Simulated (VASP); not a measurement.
# Lattice of RbAu, functional by functional, part 2 of 2

Aim: relax RbAu at several levels of theory and compare the cells. The starting structure is a measured crystal structure from the Crystallography Open Database. The first relaxation on each setting starts from this cell expanded by 3 % in volume.

VASP 6.6.1.

Results so far: PBEsol 32.60 Å³ an atom; LDA 29.89 Å³ an atom; PBE 36.93 Å³ an atom; PBEsol + D3(BJ) 29.50 Å³ an atom.

### Step 6. Relaxation with r2SCAN

Level of this step: r2SCAN; plane waves and PAW (Au, Rb_sv) (VASP).

r2SCAN adds the kinetic-energy density, costs more than a GGA and is run with LASPH. This run starts from the cell of an earlier relaxation, which isn't shown; the restart sets up the plane waves anew.

The input, INCAR:

```
SYSTEM = RbAu
PREC = Accurate
ENCUT = 450
EDIFF = 1E-06
NELM = 100
ISMEAR = 1
SIGMA = 0.15
LREAL = .FALSE.
ALGO = Normal
METAGGA = R2SCAN
LASPH = .TRUE.
NBANDS = 16
LORBIT = 11
LWAVE = .FALSE.
LCHARG = .FALSE.
KPAR = 4
IBRION = 2
NSW = 50
ISIF = 3
EDIFFG = -0.006
```

The input, POSCAR:

```
RbAu
1.0
    4.0996300030      0.0000000000      0.0000000000
    0.0000000000      4.0996300030      0.0000000000
    0.0000000000      0.0000000000      4.0996300030
Au Rb
1 1
Direct
    0.0000000000      0.0000000000      0.0000000000
    0.5000000000      0.5000000000      0.5000000000
```

The input, KPOINTS:

```
Automatic mesh
0
Gamma
12 12 12
0 0 0
```

The projector-augmented-wave data sets are Au and Rb_sv (PBE family, release 64).

Command:

```bash
$ mpirun -np 4 vasp_std
```

What it wrote:

```text
[banner, memory and clock lines left out]
running    4 mpi-ranks, on    1 nodes
[...]
[... a notice as in an earlier step ...]

 LDA part: xc-table for (None), standard interpolation
 POSCAR, INCAR and KPOINTS ok, starting setup
[...]
entering main loop
       N       E                     dE             d eps       ncg     rms          rms(c)
DAV:   1     0.284034646514E+02    0.28403E+02   -0.87553E+03  2712   0.986E+02
DAV:   2    -0.681055734299E+02   -0.96509E+02   -0.91485E+02  3656   0.212E+02
DAV:   3    -0.721419116394E+02   -0.40363E+01   -0.40234E+01  4296   0.398E+01
DAV:   4    -0.722030592986E+02   -0.61148E-01   -0.61136E-01  3704   0.358E+00
[...]
DAV:  12    -0.651363336405E+02   -0.60364E-05   -0.12453E-04  3184   0.850E-02    0.265E-02
DAV:  13    -0.651363256504E+02    0.79901E-05   -0.23434E-05  3528   0.334E-02    0.644E-03
DAV:  14    -0.651363253733E+02    0.27709E-06   -0.18365E-06  2704   0.911E-03
   1 F= -.65136325E+02 E0= -.65136328E+02  d E =-.651363E+02
[...]
reached required accuracy - stopping structural energy minimisation
```

Elapsed: 50 s, on 4 MPI ranks of AMD EPYC 9R14 (Zen 4), shared host; peak memory 0.75 GiB.

Parts of OUTCAR (step 6):

```text
  Total        0.0062262      0.0062262      0.0062262      0.0000000      0.0000000     -0.0000000
  in kB        0.1447779      0.1447779      0.1447779      0.0000000      0.0000000     -0.0000000
  external PRESSURE =       0.1447779 kB  Pullay stress =       0.0000000 kB

 POSITION                                       TOTAL-FORCE (eV/Angst)
 -----------------------------------------------------------------------------------
      0.00000      0.00000      0.00000         0.000000      0.000000      0.000000
      2.04982      2.04982      2.04982         0.000000      0.000000      0.000000
 -----------------------------------------------------------------------------------
    total drift:                                0.000000      0.000000      0.000000

  FREE ENERGIE OF THE ION-ELECTRON SYSTEM (eV)
  ---------------------------------------------------
  free  energy   TOTEN  =       -65.1363253733 eV

  energy  without entropy=      -65.1363323576  energy(sigma->0) =      -65.13632770

[... 2 parts as in an earlier step ...]

[... 2 further parts left out ...]
[key lines of the parts left out:]
E-fermi :   1.9005
```

With r2SCAN the relaxed cell holds 34.451 Å³ an atom, +0.12 % against the measured cell, with a = 4.100 Å. That is +5.67 % from PBEsol.

### Step 7. Relaxation with r2SCAN + rVV10

rVV10 adds a nonlocal correlation energy for dispersion. This run starts from the cell of an earlier relaxation, which isn't shown; the restart sets up the plane waves anew.

INCAR, as its differences from that of step 6:

```diff
@@ -10,2 +10,6 @@
 METAGGA = R2SCAN
+LUSE_VDW = .TRUE.
+IVDW_NL = 2
+BPARAM = 11.95
+CPARAM = 0.0093
 LASPH = .TRUE.
```

The input, POSCAR:

```
RbAu
1.0
    4.0401212265      0.0000000000      0.0000000000
    0.0000000000      4.0401212265      0.0000000000
    0.0000000000      0.0000000000      4.0401212265
Au Rb
1 1
Direct
    0.0000000000      0.0000000000      0.0000000000
    0.5000000000      0.5000000000      0.5000000000
```

KPOINTS is that of step 6.

Command:

```bash
$ mpirun -np 4 vasp_std
```

What it wrote:

```text
[banner, memory and clock lines left out]
running    4 mpi-ranks, on    1 nodes
[...]
|                                                                             |
|               ----> ADVICE to this user running VASP <----                  |
|                                                                             |
|     You have switched on vdW-DFT.                                           |
|     This routine was written and supplied by Jiri Klimes. We recommend      |
|     that you carefully read and cite the following publications:            |
|       J. Klimes, D.R. Bowler, A. Michelides                                 |
|          J. Phys.: Cond Matt. 22 022201 (2010)                              |
|       J. Klimes, D.R. Bowler, A. Michelides                                 |
|          Phys. Rev. B. 83, 195131 (2011)                                    |
|     and references therein.                                                 |
|                                                                             |

[...]
DAV:  12    -0.645419690675E+02   -0.10608E-05   -0.86526E-05  3240   0.718E-02    0.207E-02
Total rVV10 correction in eV:      0.5862471    22.0037336
Total rVV10 correction in eV:      0.5862471    22.0037336
Total rVV10 correction in eV:      0.5862471    22.0037336
Total rVV10 correction in eV:      0.5862471    22.0037336
DAV:  13    -0.645419647686E+02    0.42989E-05   -0.13004E-05  3504   0.253E-02    0.519E-03
Total rVV10 correction in eV:      0.5862532    22.0037336
Total rVV10 correction in eV:      0.5862532    22.0037336
Total rVV10 correction in eV:      0.5862532    22.0037336
Total rVV10 correction in eV:      0.5862532    22.0037336
DAV:  14    -0.645419645720E+02    0.19659E-06   -0.14426E-06  2176   0.824E-03
Total rVV10 correction in eV:      0.5862549    22.0037336
Total rVV10 correction in eV:      0.5862549    22.0037336
Total rVV10 correction in eV:      0.5862549    22.0037336
Total rVV10 correction in eV:      0.5862549    22.0037336
Total rVV10 correction in eV:      0.5862526    22.0037336
Total rVV10 correction in eV:      0.5862526    22.0037336
Total rVV10 correction in eV:      0.5862526    22.0037336
Total rVV10 correction in eV:      0.5862526    22.0037336
   1 F= -.64541965E+02 E0= -.64542005E+02  d E =-.645420E+02
[...]
reached required accuracy - stopping structural energy minimisation
```

Elapsed: 76 s, on 4 MPI ranks; peak memory 1.2 GiB; 4.9 min of CPU time.

From OUTCAR (step 7):

```text
  Total        0.0080777      0.0080777      0.0080777      0.0000000      0.0000000      0.0000000
  in kB        0.1962536      0.1962536      0.1962536      0.0000000      0.0000000      0.0000000
  external PRESSURE =       0.1962536 kB  Pullay stress =       0.0000000 kB

 POSITION                                       TOTAL-FORCE (eV/Angst)
 -----------------------------------------------------------------------------------
      0.00000      0.00000      0.00000         0.000000      0.000000      0.000000
      2.02006      2.02006      2.02006         0.000000      0.000000      0.000000
 -----------------------------------------------------------------------------------
    total drift:                                0.000000      0.000000      0.000000

  FREE ENERGIE OF THE ION-ELECTRON SYSTEM (eV)
  ---------------------------------------------------
  free  energy   TOTEN  =       -64.5419645720 eV

  energy  without entropy=      -64.5420869444  energy(sigma->0) =      -64.54200536

[... 2 parts as in an earlier step ...]

[... 2 further parts left out ...]
[key lines of the parts left out:]
E-fermi :   2.4024
```

With r2SCAN + rVV10 the relaxed cell holds 32.973 Å³ an atom, -4.18 % against the measured cell, with a = 4.040 Å. That is +1.14 % from PBEsol.

### Step 8. The runs compared

| level | volume (Å³/atom) | against the measured cell (%) | a (Å) | pressure left (GPa) | core minutes |
| --- | --- | --- | --- | --- | --- |
| PBEsol | 32.602 | -5.25 | 4.0249 | 0.02 | 3.07 |
| LDA | 29.887 | -13.14 | 3.9099 | 0.0 | 4.03 |
| PBE | 36.935 | 7.34 | 4.1959 | 0.01 | 4.4 |
| PBEsol + D3(BJ) | 29.503 | -14.26 | 3.8931 | 0.01 | 4.41 |
| r2SCAN | 34.451 | 0.12 | 4.0996 | 0.01 | 14.4 |
| r2SCAN + rVV10 | 32.973 | -4.18 | 4.0401 | 0.02 | 23.7 |

Core minutes are wall time times ranks, summed over the relaxations behind a row (those for a bulk modulus apart), on shared hosts.

### Step 9. What came out

| Quantity | Value |
| --- | --- |
| volume, PBEsol | 32.60 Å³/atom |
| volume, LDA | 29.89 Å³/atom |
| volume, PBE | 36.93 Å³/atom |
| volume, PBEsol + D3(BJ) | 29.50 Å³/atom |
| volume, r2SCAN | 34.45 Å³/atom |
| volume, r2SCAN + rVV10 | 32.97 Å³/atom |

**Reading.** Across 6 levels the volume of RbAu spans 25.2 %, from 29.50 Å³ an atom (PBEsol + D3(BJ)) to 36.93 Å³ (PBE). Against the measured volume of the starting structure, r2SCAN comes nearest (+0.1 %) and PBEsol + D3(BJ) lies farthest (-14.3 %). The measured cell holds zero-point expansion and, unless it was taken cold, thermal expansion, which the runs lack, so small differences decide nothing. Adding D3(BJ) to PBEsol changes the volume by -9.5 %. Adding rVV10 to r2SCAN changes the volume by -4.3 %. Spin-orbit coupling is left out of all runs, which can matter with elements this heavy. All runs keep the symmetry of the start, so they can't find a distortion of lower symmetry. Further runs on this material are not shown.

[Lines on the potential files, build, host, timing and source positions are cut from VASP's logs without a mark.]

[Logs are printed without paths, hosts, clocks, repeated set-up lines and the standing remarks that a program may print on its own settings, such as how far it seeks lower states.]

[Hosts, paths, dates, database ids (printed as entryN), source tags and the programs' standing remarks are cut or masked in the printed files.]
